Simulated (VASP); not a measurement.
# LiHPd (P4/mmm) in VASP: notebook

One crystal, LiHPd, is run at these levels: PBEsol; tasks: single point.

Program: VASP 6.6.1. These are calculated values, not measurements. Logs are shortened: lines on timing, memory, paths and dates and some standing lists are left out, and cuts for length are marked.

## (1) The cell of the first run

The structure is tetragonal, space group P4/mmm (No. 123). The conventional cell has a = 2.671 Å, b = 2.671 Å, c = 4.014 Å, α = 90.00°, β = 90.00°, γ = 90.00°. Li (site symmetry 4/mmm) has 2 H at 2.01 Å as nearest neighbours. Around H (site symmetry 4/mmm) lie 4 Pd at 1.89 Å and 2 Li at 2.01 Å. Pd (site symmetry 4/mmm) is surrounded by 4 H at 1.89 Å.

The cell comes from a database or a generator and needn't be the stable form of this composition.

## (2) Single point, PBEsol (biaxial strain in the a-b plane, c and atoms relaxed: -3.0 %)

The input, INCAR:

```
SYSTEM = LiHPd
PREC     = Accurate       ! precision mode
ENCUT    = 520            ! plane-wave cutoff, eV
EDIFF    = 1E-7           ! SCF threshold, eV
ISMEAR   = 0              ! smearing method
SIGMA    = 0.1            ! smearing width, eV
LREAL    = .FALSE.        ! projectors in reciprocal space
LASPH    = .TRUE.         ! aspherical terms in the spheres
NELM     = 80             ! most SCF steps
ALGO     = Normal         ! electronic algorithm
ISIF     = 2              ! what is computed and relaxed
LWAVE    = .FALSE.        ! write WAVECAR
LCHARG   = .FALSE.        ! write CHGCAR
GGA      = PS             ! functional
NBANDS   = 14             ! bands
```

The input, KPOINTS:

```
Automatic mesh
0
G
  16 16 10
  0 0 0
```

The input, POSCAR:

```
LiHPd
1.0
    2.6714084064      0.0000000000      0.0000000000
    0.0000000000      2.6714084064      0.0000000000
    0.0000000000      0.0000000000      4.0138251216
Li H Pd
1 1 1
Direct
    0.5000000000      0.5000000000      0.5000000000
    0.5000000000      0.5000000000      0.0000000000
    0.0000000000      0.0000000000      0.0000000000
```

Potentials or basis: VASP PAW PBE potentials, release 64 (Li_sv, H, Pd).

Command:

```
$ cat potpaw_PBE.64/Li_sv/POTCAR potpaw_PBE.64/H/POTCAR potpaw_PBE.64/Pd/POTCAR > POTCAR
$ mpirun -np 1 vasp_std > vasp.out
```

OUTCAR:

```text
SYSTEM = LiHPd
   PREC = Accurate
   ENCUT = 520
   EDIFF = 1E-7
   ISMEAR = 0
   LREAL = .FALSE.
   LASPH = .TRUE.
   NELM = 80
   ISIF = 2
   GGA = PS

 ion  position               nearest neighbor table
   1  0.500  0.500  0.500-   3 2.76   3 2.76   3 2.76   3 2.76   3 2.76   3 2.76   3 2.76   3 2.76

   2  0.500  0.500  0.000-   3 1.89   3 1.89   3 1.89   3 1.89
   3  0.000  0.000  0.000-   2 1.89   2 1.89   2 1.89   2 1.89   1 2.76   1 2.76   1 2.76   1 2.76
                             1 2.76   1 2.76   1 2.76   1 2.76

  LATTYP: Found a simple tetragonal cell.
 ALAT       =     2.6714084064
 C/A-ratio  =     1.5025127240

  Lattice vectors:

 A1 = (   2.6714084064,   0.0000000000,   0.0000000000)
 A2 = (   0.0000000000,   2.6714084064,   0.0000000000)
 A3 = (   0.0000000000,   0.0000000000,   4.0138251216)

Analysis of symmetry for initial positions (statically):
=====================================================================
 Subroutine PRICEL returns:
 Original cell was already a primitive cell.

 Routine SETGRP: Setting up the symmetry group for a
 simple tetragonal supercell.

 Subroutine GETGRP returns: Found 16 space group operations
 (whereof 16 operations were pure point group operations)
 out of a pool of 16 trial point group operations.

The static configuration has the point symmetry D_4h.

Analysis of symmetry for dynamics (positions and initial velocities):
=====================================================================
 Subroutine PRICEL returns:
 Original cell was already a primitive cell.

 Routine SETGRP: Setting up the symmetry group for a
 simple tetragonal supercell.

 Subroutine GETGRP returns: Found 16 space group operations
 (whereof 16 operations were pure point group operations)
 out of a pool of 16 trial point group operations.

The dynamic configuration has the point symmetry D_4h.

 Subroutine INISYM returns: Found 16 space group operations
 (whereof 16 operations are pure point group operations),
 and found     1 'primitive' translations

----------------------------------------------------------------------------------------

                                     Primitive cell

  volume of cell :      28.6444

  direct lattice vectors                    reciprocal lattice vectors
     2.671408406  0.000000000  0.000000000     0.374334376  0.000000000  0.000000000
     0.000000000  2.671408406  0.000000000     0.000000000  0.374334376  0.000000000
     0.000000000  0.000000000  4.013825122     0.000000000  0.000000000  0.249138906

  length of vectors
     2.671408406  2.671408406  4.013825122     0.374334376  0.374334376  0.249138906

  position of ions in fractional coordinates (direct lattice)
     0.500000000  0.500000000  0.500000000
     0.500000000  0.500000000  0.000000000
[... 97 lines left out ...]
   IMIX   =      4    mixing-type and parameters
     AMIX     =   0.40;   BMIX     =  1.00
     AMIX_MAG =   1.60;   BMIX_MAG =  1.00
  volume/ion in A,a.u.               =       9.55        64.43
  Fermi-wavevector in a.u.,A,eV,Ry     =   1.289549  2.436894 22.625625  1.662937
  Thomas-Fermi vector in A             =   2.421435
   LORBIT       =      0    0 simple, 1 ext, 2 COOP (PROOUT), +10 PAW based schemes
   GGA     = PS    functional components
   LHFCALC =     F    Hartree Fock is set to
   AEXX    =    0.0000 exact exchange contribution
   IVDW    =     0    specifies the selected vdW correction
   LEPSILON=     F    determine dielectric tensor
   LRPA    =     F    only Hartree local field effects (RPA)
 non-spin polarized calculation
 Gauss-broadening in eV      SIGMA  =   0.10
  energy-cutoff  :      520.00
  volume of cell :       28.64
 maximum number of plane-waves:       800
 NGX is ok and might be reduce to    20
   NGX =  9   NGY =  9   NGZ = 15

 number of electron      13.9999980 magnetization

 Free energy of the ion-electron system (eV)
  ---------------------------------------------------
  ext. energy  EPLUGINS =         0.00000000
  ---------------------------------------------------
  free energy    TOTEN  =       -12.46356847 eV

  energy without entropy =      -12.46090038  energy(sigma->0) =      -12.46223442

 E-fermi :   6.8544     XC(G=0): -11.2301

 val. band max:        6.8525909145   @ k =   0.4375   0.3125   0.2000
 cond. band min:       6.8874913777   @ k =   0.3125   0.1250   0.5000
 fundamental gap:      0.0349004632
 Fermi energy:         6.8544357795

 k-point     1 :       0.0000    0.0000    0.0000
  band No.  band energies     occupation
      1     -38.4299      2.00000
      2      -3.0909      2.00000
      3       1.4246      2.00000
      4       2.2018      2.00000
      5       4.8192      2.00000
      6       4.8192      2.00000
      7       5.3363      2.00000
      8       7.4673      0.00000
      9      12.3089      0.00000
     10      18.1370      0.00000
     11      18.1370      0.00000
     12      22.3426      0.00000
     13      23.0830      0.00000
     14      26.1170      0.00000
[... 377 lines left out ...]
      1     -38.3958      2.00000
      2       0.3515      2.00000
      3       2.0470      2.00000
      4       2.2775      2.00000
      5       3.1980      2.00000
      6       4.6817      2.00000
      7       4.7600      2.00000
      8       8.3288      0.00000
      9      13.2918      0.00000
     10      14.9037      0.00000
     11      15.4578      0.00000
     12      17.3921      0.00000
     13      21.8061      0.00000
     14      22.6191      0.00000

 [... further k-points ...]

------------------------ aborting loop because EDIFF is reached ----------------------------------------

  FORCE on cell =-STRESS in cart. coord.  units (eV):
  Direction    XX          YY          ZZ          XY          YZ          ZX
  --------------------------------------------------------------------------------------
  -------------------------------------------------------------------------------------
  Total        2.0712991      2.0712991     -0.0131734      0.0000000     -0.0000000      0.0000000
  in kB      115.8548916    115.8548916     -0.7368337      0.0000000     -0.0000000      0.0000000
  external PRESSURE =      76.9909831 kB  Pullay stress =       0.0000000 kB

 VOLUME and BASIS-vectors are now :
 -----------------------------------------------------------------------------
  energy-cutoff  :      520.00
  volume of cell :       28.64
      direct lattice vectors                 reciprocal lattice vectors
     2.671408406  0.000000000  0.000000000     0.374334376  0.000000000  0.000000000
     0.000000000  2.671408406  0.000000000     0.000000000  0.374334376  0.000000000
     0.000000000  0.000000000  4.013825122     0.000000000  0.000000000  0.249138906

 POSITION                                       TOTAL-FORCE (eV/Angst)
 -----------------------------------------------------------------------------------
      1.33570      1.33570      2.00691         0.000000      0.000000      0.000000
      1.33570      1.33570      0.00000         0.000000      0.000000      0.000000
      0.00000      0.00000      0.00000         0.000000      0.000000      0.000000
 -----------------------------------------------------------------------------------
    total drift:                               -0.000000      0.000000     -0.000000

  FREE ENERGIE OF THE ION-ELECTRON SYSTEM (eV)
  ---------------------------------------------------
  free  energy   TOTEN  =       -12.4635684697 eV

  energy  without entropy=      -12.4609003793  energy(sigma->0) =      -12.46223442
```

It took 30 s on 1 thread of Intel Xeon 6975P-C (Granite Rapids), shared host; peak memory 0.22 GiB.

What came out:

```
Free energy            : -12.4636 eV
Band gap on the k mesh : none (metal or under the smearing width)
```

Caveat: the cutoff is under 1.25 times the usual one of these potentials, so pressure, stress and relaxed cells hold a basis-set (Pulay) error; the PAW data sets were made with another functional, which shifts forces and pressure a little.

## (3) Single point, PBEsol (biaxial strain in the a-b plane, c and atoms relaxed: -3.0 %)

The input, INCAR:

```
ALGO = Normal ; EDIFF = 1E-6
ENCUT = 520 ; GGA = PS
ISIF = 2 ; ISMEAR = 0
LASPH = T ; LCHARG = F
LREAL = F ; LWAVE = F
NBANDS = 14 ; NELM = 80
PREC = Accurate ; SIGMA = 0.1
```

The input, KPOINTS:

```
k-points
0
Gamma
  16 16 10
```

Edit POSCAR of step 2 so:

```diff
@@ -4,3 +4,3 @@
     0.0000000000      2.6714084064      0.0000000000
-    0.0000000000      0.0000000000      4.0138251216
+    0.0000000000      0.0000000000      4.0084097006
 Li H Pd
```

Potentials or basis: VASP PAW PBE potentials, release 64 (Li_sv, H, Pd).

Command:

```
$ cat potpaw_PBE.64/Li_sv/POTCAR potpaw_PBE.64/H/POTCAR potpaw_PBE.64/Pd/POTCAR > POTCAR
$ mpirun -np 1 vasp_std > vasp.out
```

It took 34 s on 1 thread of Intel Xeon 6975P-C (Granite Rapids), shared host; peak memory 0.23 GiB.

It converged, with:

```yaml
Free_energy: -12.4635 eV
Band_gap_on_the_k_mesh: none (metal or under the smearing width)
```

Levels at points of the mesh, in eV from the Fermi level:
```tsv
k point	band 4	band 5	band 6	band 7	band 8	band 9	band 10	band 11
(0.00, 0.00, 0.00)	-4.66	-2.04	-2.04	-1.52	0.62	5.47	11.27	11.27
(0.50, 0.00, 0.00)	-4.70	-3.82	-3.19	-1.80	1.42	6.61	7.34	8.71
(0.50, 0.50, 0.00)	-3.81	-2.64	-0.25	1.90	1.90	5.68	7.10	7.75
(0.00, 0.00, 0.50)	-2.95	-2.72	-2.14	-2.14	-1.52	10.57	12.13	14.27
(0.50, 0.00, 0.50)	-4.88	-3.17	-2.21	-1.86	-0.26	3.71	7.03	10.75
(0.50, 0.50, 0.50)	-4.26	-2.00	-0.25	4.60	4.60	5.43	6.22	6.45
```

Caveat: the cutoff is under 1.25 times the usual one of these potentials, so pressure, stress and relaxed cells hold a basis-set (Pulay) error; the PAW data sets were made with another functional, which shifts forces and pressure a little.
